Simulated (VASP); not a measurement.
## Vibrations of GaS: a test of the settings

How far do the zone-centre frequencies of GaS depend on the numerical settings? The starting structure is a measured crystal structure from the Crystallography Open Database.

Program: VASP 6.6.1. Level of theory: Kohn-Sham DFT with plane waves and PAW; LDA. Results are calculated unless marked as measured.

## Step 1: The structure

It takes space group P6_3/mmc (No. 194, hexagonal). Conventional cell: a = 3.585 Å, b = 3.585 Å, c = 15.500 Å, α = 90.00°, β = 90.00°, γ = 120.00°. Nearest to Ga lie 3 S at 2.34 Å and 1 Ga at 2.48 Å. Nearest to S lie 3 Ga at 2.34 Å. Farther neighbours and most contacts between anions are not listed.

## Step 2: Reference modes

The cell comes from a relaxation at this level, not shown (164.50 Å³).

INCAR

```
SYSTEM = GaS
PREC = Accurate
ENCUT = 450
EDIFF = 1E-08
NELM = 100
ISMEAR = 0
SIGMA = 0.03
LREAL = .FALSE.
ALGO = Normal
GGA = CA
NBANDS = 47
LORBIT = 11
LWAVE = .FALSE.
LCHARG = .FALSE.
KPAR = 8
IBRION = 6
NFREE = 2
POTIM = 0.015
NSW = 1
ISIF = 2
```

POSCAR

```
GaS
1.0
    3.5345358890      0.0000000000      0.0000000000
   -1.7672679445      3.0609978704      0.0000000000
    0.0000000000      0.0000000000     15.2041994522
Ga S
4 4
Direct
    0.6666666667      0.3333333333      0.8292834531
    0.3333333333      0.6666666667      0.3292834531
    0.6666666667      0.3333333333      0.6707165469
    0.3333333333      0.6666666667      0.1707165469
    0.6666666667      0.3333333333      0.4003660823
    0.3333333333      0.6666666667      0.9003660823
    0.6666666667      0.3333333333      0.0996339177
    0.3333333333      0.6666666667      0.5996339177
```

KPOINTS

```
Automatic mesh
0
Gamma
9 9 2
0 0 0
```

Potentials, in the order of the species: Ga_d and S (LDA family, release 64).

Run with:

```bash
mpirun -np 8 vasp_std
```

The log of the run:

```text
[banner, memory and clock lines left out]
running    8 mpi-ranks, on    1 nodes
 distrk:  each k-point on    1 cores,    8 groups
 distr:  one band on    1 cores,    1 groups

 POSCAR found type information on POSCAR GaS
 POSCAR found :  2 types and       8 ions
|                                                                             |
|           W    W    AA    RRRRR   N    N  II  N    N   GGGG   !!!           |
|           W    W   A  A   R    R  NN   N  II  NN   N  G    G  !!!           |
|           W    W  A    A  R    R  N N  N  II  N N  N  G       !!!           |
|           W WW W  AAAAAA  RRRRR   N  N N  II  N  N N  G  GGG   !            |
|           WW  WW  A    A  R   R   N   NN  II  N   NN  G    G                |
|           W    W  A    A  R    R  N    N  II  N    N   GGGG   !!!           |
|                                                                             |
|     For optimal performance we recommend to set                             |
|       NCORE = 2 up to number-of-cores-per-socket                            |
|     NCORE specifies how many cores store one orbital (NPAR=cpu/NCORE).      |
|     This setting can greatly improve the performance of VASP for DFT.       |
|     The default, NCORE=1 might be grossly inefficient on modern             |
|     multi-core architectures or massively parallel machines. Do your        |
|     Unfortunately you need to use the default for GW and RPA                |
|     calculations (for HF NCORE is supported but not extensively tested      |
|     yet).                                                                   |
|                                                                             |

 LDA part: xc-table for (Slater(with rela. corr.)+CA(PZ))
 , standard interpolation
 POSCAR, INCAR and KPOINTS ok, starting setup
 FFT: planning ... GRIDC
 FFT: planning ... GRID_SOFT
 FFT: planning ... GRID
 WAVECAR not read
 entering main loop
       N       E                     dE             d eps       ncg     rms          rms(c)
DAV:   1     0.729871673557E+03    0.72987E+03   -0.32232E+04  2485   0.222E+03
DAV:   2     0.911157986700E+02   -0.63876E+03   -0.61239E+03  2399   0.621E+02
DAV:   3    -0.303701552559E+02   -0.12149E+03   -0.11687E+03  2696   0.181E+02
DAV:   4    -0.391718982010E+02   -0.88017E+01   -0.87327E+01  2865   0.515E+01
DAV:   5    -0.394792722363E+02   -0.30737E+00   -0.30700E+00  3106   0.940E+00    0.139E+01
DAV:   6    -0.385122264417E+02    0.96705E+00   -0.15827E+00  3348   0.183E+01    0.888E+00
DAV:   7    -0.383825705356E+02    0.12966E+00   -0.12863E+00  2682   0.545E+00    0.115E+00
DAV:   8    -0.383681243345E+02    0.14446E-01   -0.23927E-01  2830   0.459E+00    0.121E+00
DAV:   9    -0.383677968496E+02    0.32748E-03   -0.24117E-02  2987   0.114E+00    0.291E-01
DAV:  10    -0.383670670854E+02    0.72976E-03   -0.35532E-03  3325   0.386E-01    0.277E-01
DAV:  11    -0.383670298926E+02    0.37193E-04   -0.16826E-03  2742   0.200E-01    0.127E-01
DAV:  12    -0.383670101204E+02    0.19772E-04   -0.15649E-04  2964   0.120E-01    0.209E-02
DAV:  13    -0.383670109947E+02   -0.87428E-06   -0.39998E-05  2975   0.407E-02    0.205E-02
DAV:  14    -0.383670106045E+02    0.39017E-06   -0.83965E-06  2804   0.265E-02    0.562E-03
DAV:  15    -0.383670104499E+02    0.15455E-06   -0.17878E-06  3355   0.686E-03    0.211E-03
DAV:  16    -0.383670104467E+02    0.31923E-08   -0.33755E-07  2845   0.421E-03    0.822E-04
DAV:  17    -0.383670104356E+02    0.11119E-07   -0.47700E-08  2317   0.184E-03    0.535E-04
DAV:  18    -0.383670104360E+02   -0.33651E-09   -0.15698E-08  1807   0.713E-04
   1 F= -.38367010E+02 E0= -.38367010E+02  d E =-.483301E-13
[... from here on, the cycles between the ionic steps are left out ...]
   2 F= -.38366189E+02 E0= -.38366189E+02  d E =-.532229E-13
   3 F= -.38366189E+02 E0= -.38366189E+02  d E =-.478705E-13
   4 F= -.38365259E+02 E0= -.38365259E+02  d E =-.159700E-11
   5 F= -.38365252E+02 E0= -.38365252E+02  d E =-.569044E-14
   6 F= -.38366185E+02 E0= -.38366185E+02  d E =-.491526E-13
   7 F= -.38366185E+02 E0= -.38366185E+02  d E =-.530753E-13
   8 F= -.38365950E+02 E0= -.38365950E+02  d E =-.247211E-13
 Finite differences progress:
  Degree of freedom:   4/  4
  Displacement:        1/  2
  Total:               7/  8
 bond charge predicted
       N       E                     dE             d eps       ncg     rms          rms(c)
DAV:   1    -0.383619426355E+02    0.40077E-02   -0.94077E-01  2560   0.256E+00    0.540E-01
DAV:   2    -0.383659748508E+02   -0.40322E-02   -0.50332E-02  2994   0.119E+00    0.133E-01
DAV:   3    -0.383660667230E+02   -0.91872E-04   -0.30539E-03  2900   0.324E-01    0.100E-01
DAV:   4    -0.383660001397E+02    0.66583E-04   -0.32826E-04  3240   0.434E-01    0.597E-02
DAV:   5    -0.383659922652E+02    0.78745E-05   -0.11819E-04  3146   0.773E-02    0.316E-02
DAV:   6    -0.383659894800E+02    0.27852E-05   -0.24508E-05  3120   0.551E-02    0.108E-02
DAV:   7    -0.383659888663E+02    0.61375E-06   -0.47103E-06  3499   0.596E-02    0.706E-03
DAV:   8    -0.383659888707E+02   -0.43947E-08   -0.33430E-06  3005   0.312E-02    0.400E-03
DAV:   9    -0.383659889234E+02   -0.52727E-07   -0.85168E-07  2950   0.489E-03    0.465E-03
DAV:  10    -0.383659889183E+02    0.50932E-08   -0.31838E-08  2316   0.408E-03
   9 F= -.38365989E+02 E0= -.38365989E+02  d E =-.388521E-12
 Finite differences progress:
  Degree of freedom:   4/  4
  Displacement:        2/  2
  Total:               8/  8
```

Elapsed: 6.4 min, on 8 MPI ranks of Intel Xeon Platinum 8259CL at 2.50GHz (Skylake/Cascade Lake), shared host; peak memory 5.7 GiB; 36 min of CPU time.

Lines that name or quote the potential files are left out of all logs, and their timing lines are given in words.

(Part 1 of 3 ends here.)

[Lines on the potential files, build, host, timing and source positions are cut from VASP's logs without a mark.]

[Logs are printed without paths, hosts, clocks, repeated set-up lines and the standing remarks that a program may print on its own settings, such as how far it seeks lower states.]

[Hosts, paths, dates, database ids (printed as entryN), source tags and the programs' standing remarks are cut or masked in the printed files.]
